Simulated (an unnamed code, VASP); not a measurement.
# Cross-check of HgS (Metacinnabar) between VASP and the unnamed code, part 3 of 3

Wanted: the spread between two codes on one cell, functional and k mesh. The cell is taken from a series of VASP runs on this material, whose earlier steps may have relaxed, scaled or displaced it; both programs get it as it stands.

VASP 6.6.1 and the unnamed code.

So far. Step 4 (Comparison): Among the levels compared at these points, filled levels agree within 22 meV and empty ones within 56 meV.

## 5. VASP: band structure, PBE0

Level of this step: PBE0; plane waves and PAW (Hg, S) (VASP).

Levels along a path test the potential and the projectors away from the mesh points.

The run reads the wave functions of an earlier VASP run, which isn't shown here.

The input, INCAR:

```
SYSTEM = HgS
PREC = Accurate
ENCUT = 350
EDIFF = 1E-06
NELM = 100
ISMEAR = 0
SIGMA = 0.03
LREAL = .FALSE.
ALGO = Normal
LHFCALC = .TRUE.
AEXX = 0.25
GGA = PE
LASPH = .TRUE.
NBANDS = 15
PRECFOCK = Fast
HFRCUT = -1
LORBIT = 11
LWAVE = .FALSE.
LCHARG = .FALSE.
KPAR = 4
```

The input, POSCAR:

```
HgS
1.0
    0.0000000000      2.9258500000      2.9258500000
    2.9258500000      0.0000000000      2.9258500000
    2.9258500000      2.9258500000      0.0000000000
Hg S
1 1
Direct
    0.0000000000      0.0000000000      0.0000000000
    0.7500000000      0.7500000000      0.7500000000
```

The input, KPOINTS:

```
Automatic mesh
0
Gamma
4 4 4
0 0 0
```

The input, KPOINTS_OPT:

```
Line mode
10
Line-mode
Reciprocal
  0.00000000   0.00000000   0.00000000 GAMMA
  0.50000000   0.00000000   0.50000000 X

  0.50000000   0.00000000   0.50000000 X
  0.50000000   0.25000000   0.75000000 W

  0.50000000   0.25000000   0.75000000 W
  0.37500000   0.37500000   0.75000000 K

  0.37500000   0.37500000   0.75000000 K
  0.00000000   0.00000000   0.00000000 GAMMA

  0.00000000   0.00000000   0.00000000 GAMMA
  0.50000000   0.50000000   0.50000000 L

  0.50000000   0.50000000   0.50000000 L
  0.62500000   0.25000000   0.62500000 U

  0.62500000   0.25000000   0.62500000 U
  0.50000000   0.25000000   0.75000000 W

  0.50000000   0.25000000   0.75000000 W
  0.50000000   0.50000000   0.50000000 L

  0.50000000   0.50000000   0.50000000 L
  0.37500000   0.37500000   0.75000000 K

  0.62500000   0.25000000   0.62500000 U
  0.50000000   0.00000000   0.50000000 X
```

The projector-augmented-wave data sets are Hg and S (PBE family, release 64).

Started as:

```
$ mpirun -np 4 vasp_std
```

Numbers of over 12 decimals in the logs are rounded to 6 here.

The log of the run:

```text
[banner, memory and clock lines left out]
running    4 mpi-ranks, on    1 nodes
[...]
LDA part: xc-table for (Slater+PW92), standard interpolation
 found WAVECAR, reading the header
 POSCAR, INCAR and KPOINTS ok, starting setup
[...]
HFRCUT set to (new)   9.147291
 reading WAVECAR
 the WAVECAR file was read successfully
 initial charge from wavefunction
 entering main loop
       N       E                     dE             d eps       ncg     rms          rms(c)
DAV:   1    -0.636114522573E+01   -0.63611E+01   -0.10062E+00   240   0.123E+01    0.401E+00
DAV:   2    -0.637399250453E+01   -0.12847E-01   -0.10188E-01   275   0.359E+00    0.215E+00
DAV:   3    -0.636557468652E+01    0.84178E-02   -0.18219E-02   268   0.149E+00    0.122E+00
DAV:   4    -0.636434989704E+01    0.12248E-02   -0.33566E-03   268   0.495E-01    0.740E-01
[...]
DAV:   9    -0.636423426965E+01   -0.11203E-05   -0.24555E-06   268   0.109E-02    0.547E-02
DAV:  10    -0.636423545470E+01   -0.11851E-05   -0.92136E-07   212   0.696E-03    0.334E-02
DAV:  11    -0.636423628881E+01   -0.83411E-06   -0.48861E-07   211   0.517E-03
   1 F= -.63642363E+01 E0= -.63642363E+01  d E =-.118677E-11
 Start KPOINTS_OPT (optional k-point list driver)
k-point batch [1-8\100]
       N       E                     dE             ncg
DAV:   1     0.236716568317E+03   -0.14528E+04      256
DAV:   2    -0.688033395244E+03   -0.92475E+03      275
DAV:   3    -0.734537776292E+03   -0.46504E+02      289
DAV:   4    -0.735104431494E+03   -0.56666E+00      317
DAV:   5    -0.735108990600E+03   -0.45591E-02      317
DAV:   6    -0.735109057566E+03   -0.66966E-04      296
DAV:   7    -0.735109059235E+03   -0.16691E-05      296
DAV:   8    -0.735109059281E+03   -0.45881E-07      211
[...]
k-point batch [97-100\100]
       N       E                     dE             ncg
DAV:   1     0.223630822820E+04   -0.20818E+04      136
DAV:   2     0.183567970382E+04   -0.40063E+03      162
DAV:   3     0.181922742073E+04   -0.16452E+02      155
DAV:   4     0.181903467016E+04   -0.19275E+00      162
DAV:   5     0.181903277628E+04   -0.18939E-02      148
DAV:   6     0.181903274925E+04   -0.27023E-04      148
DAV:   7     0.181903274868E+04   -0.56819E-06      148
```

OUTCAR, selected parts (step 5):

```text
 POSITION                                       TOTAL-FORCE (eV/Angst)
 -----------------------------------------------------------------------------------
      0.00000      0.00000      0.00000        -0.000000     -0.000000     -0.000000
      4.38877      4.38877      4.38877         0.000000      0.000000      0.000000
 -----------------------------------------------------------------------------------
    total drift:                               -0.000007     -0.000027     -0.000012

  FREE ENERGIE OF THE ION-ELECTRON SYSTEM (eV)
  ---------------------------------------------------
  free  energy   TOTEN  =        -6.3642362888 eV

  energy  without entropy=       -6.3642362888  energy(sigma->0) =       -6.36423629

[... 2 parts as in an earlier step ...]

[... 1 further part left out ...]
[key lines of the parts left out:]
E-fermi :   1.3418
```

## 6. The unnamed code: band structure, PBE0

The same cell, functional, mesh and smearing now go to the unnamed code, which takes its cutoff from its data sets.

The cell is taken from a series of VASP runs on this material, whose earlier steps may have relaxed, scaled or displaced it; both programs get it as it stands.

The input, input.yaml:

```yaml
crystal:
  lattice:
    - [0.0, 2.92585, 2.92585]
    - [2.92585, 0.0, 2.92585]
    - [2.92585, 2.92585, 0.0]
  atoms:
    - { symbol: Hg, position: [0.0, 0.0, 0.0] }
    - { symbol: S, position: [0.75, 0.75, 0.75] }
hamiltonian:
  xc: pbe0
  pseudopotentials: { kind: paw }
kpoints:
  mp_grid: { grid: [4, 4, 4] }
  band_path:
    path:
      - [0.0, 0.0, 0.0]
      - [0.5, 0.0, 0.5]
      - [0.5, 0.22222, 0.72222]
      - [0.40278, 0.34722, 0.75]
      - [0.125, 0.125, 0.25]
      - [0.27778, 0.27778, 0.27778]
      - [0.55556, 0.38889, 0.55556]
      - [0.58333, 0.25, 0.66667]
      - [0.5, 0.30556, 0.69444]
      - [0.48611, 0.48611, 0.52778]
      - [0.625, 0.25, 0.625]
      - [0.5, 0.0, 0.5]
    npoints: 1
scf:
  occupations: { method: gaussian, width: 0.03 }
  n_extra_bands: 7
output:
  forces: true
  stress: true
  eigenvalues: true
  write_density: true
  write_potential: true
  elf: true
  volumetric_format: npy
```

Started as:

```
$ dft run input.yaml --threads 4 --pin off --max-ram 9216MiB --backend cpu --events-out ev --progress --plain --runs-dir out
```

The log of the run:

```text
[...]
Crystal: 2 atoms, lattice volume = 50.094 Å³
Basis set: ecut = 420 eV, 941 PW (Γ), exchange–correlation on 60×60×60 points (8 copies of the dense FFT grid, shifted against one another)
Bands: 20, of which v1, the nominal top of the filled ones, is band 13 counted from 1 (12 counted from 0)
Symmetry: 24 space group operations
[...]
k-points: 8 of 64 (time reversal used)
[...]
--- Band table (eV; the first three rows and the last of 8) ---
  k-point 0: bands = [... 9 lower, 0.1959, 7.4162, 7.4162, 7.4162, 8.5362, 15.1858, 15.1858, 15.1858, ... 3 higher]
  k-point 1: bands = [... 9 lower, 0.2009, 4.2531, 6.8613, 6.8613, 10.4501, 14.7514, 15.8154, 15.8154, ... 3 higher]
  k-point 2: bands = [... 9 lower, 0.6433, 1.4602, 6.3355, 6.3355, 10.6864, 15.9554, 15.9554, 16.2119, ... 3 higher]
  k-point 7: bands = [... 9 lower, 1.0276, 1.8386, 4.3585, 4.8167, 13.1782, 14.3598, 15.9931, 16.9847, ... 3 higher]
[key lines of the parts left out:]
Free energy (F): -14716.911509 eV
Fermi energy:    7.976629 eV
P = ⅓ Tr σ = 2.4150 GPa (24.150 kbar)
```

It took 19 s on 4 threads of Arm Neoverse V1, shared host; peak memory 0.64 GiB.

## 7. Differences

Compared:

| quantity | unnamed code | VASP | difference |
| --- | --- | --- | --- |
| gap over the path points (eV) | 1.120 | 1.139 | -0.019 |

Levels at points of the path, from each program's valence-band top (eV; 4 filled, then empty):

| k (reciprocal lattice) | unnamed code | VASP |
| --- | --- | --- |
| 0.000 0.000 0.000 | -7.22 0.00 0.00 0.00 1.12 7.77 7.77 | -7.19 0.00 0.00 0.00 1.14 7.79 7.79 |
| 0.500 0.000 0.500 | -6.74 -5.32 -2.57 -2.57 4.93 4.99 10.41 | -6.72 -5.32 -2.57 -2.57 4.94 4.98 10.48 |
| 0.500 0.222 0.722 | -6.40 -5.57 -3.04 -2.60 5.74 6.81 8.74 | -6.38 -5.58 -3.04 -2.60 5.74 6.82 8.77 |
| 0.403 0.347 0.750 | -6.49 -5.54 -3.17 -2.14 5.19 6.45 9.73 | -6.47 -5.55 -3.17 -2.14 5.19 6.47 9.77 |
| 0.125 0.125 0.250 | -7.20 -2.32 -0.87 -0.25 3.02 7.05 8.20 | -7.17 -2.32 -0.87 -0.25 3.04 7.07 8.21 |
| 0.278 0.278 0.278 | -7.21 -3.56 -0.65 -0.65 3.13 7.47 8.46 | -7.18 -3.56 -0.65 -0.65 3.14 7.51 8.48 |
| 0.556 0.389 0.556 | -6.70 -5.74 -2.11 -1.39 4.29 7.47 9.02 | -6.68 -5.74 -2.11 -1.39 4.30 7.49 9.04 |
| 0.583 0.250 0.667 | -6.48 -5.54 -3.15 -2.21 5.28 6.48 9.53 | -6.46 -5.55 -3.15 -2.21 5.29 6.50 9.57 |
| 0.500 0.306 0.694 | -6.49 -5.52 -3.08 -2.27 5.56 7.01 8.34 | -6.47 -5.52 -3.08 -2.27 5.57 7.02 8.37 |
| 0.486 0.486 0.528 | -6.77 -5.94 -1.17 -1.10 3.36 8.38 8.58 | -6.74 -5.95 -1.17 -1.10 3.37 8.39 8.59 |

Among the levels compared at these points, filled levels agree within 27 meV and empty ones within 66 meV.

## 8. Outcome

```yaml
difference_in_gap_over_the_path_points_band_structure_hse06: -0.0027 eV
difference_in_gap_over_the_path_points_band_structure_pbe0: -0.019 eV
```

The difference in gap over the path points is -0.019 eV (band structure, PBE0), within the 0.08 eV picked in this series as the mark of a large difference. How closely two codes agree says nothing of how well the functional describes the real material.

[Lines on the potential files, build, host, timing and source positions are cut from VASP's logs without a mark.]

[Logs are printed without paths, hosts, clocks, repeated set-up lines and the standing remarks that a program may print on its own settings, such as how far it seeks lower states.]

[Hosts, paths, dates, database ids (printed as entryN), source tags and the programs' standing remarks are cut or masked in the printed files.]
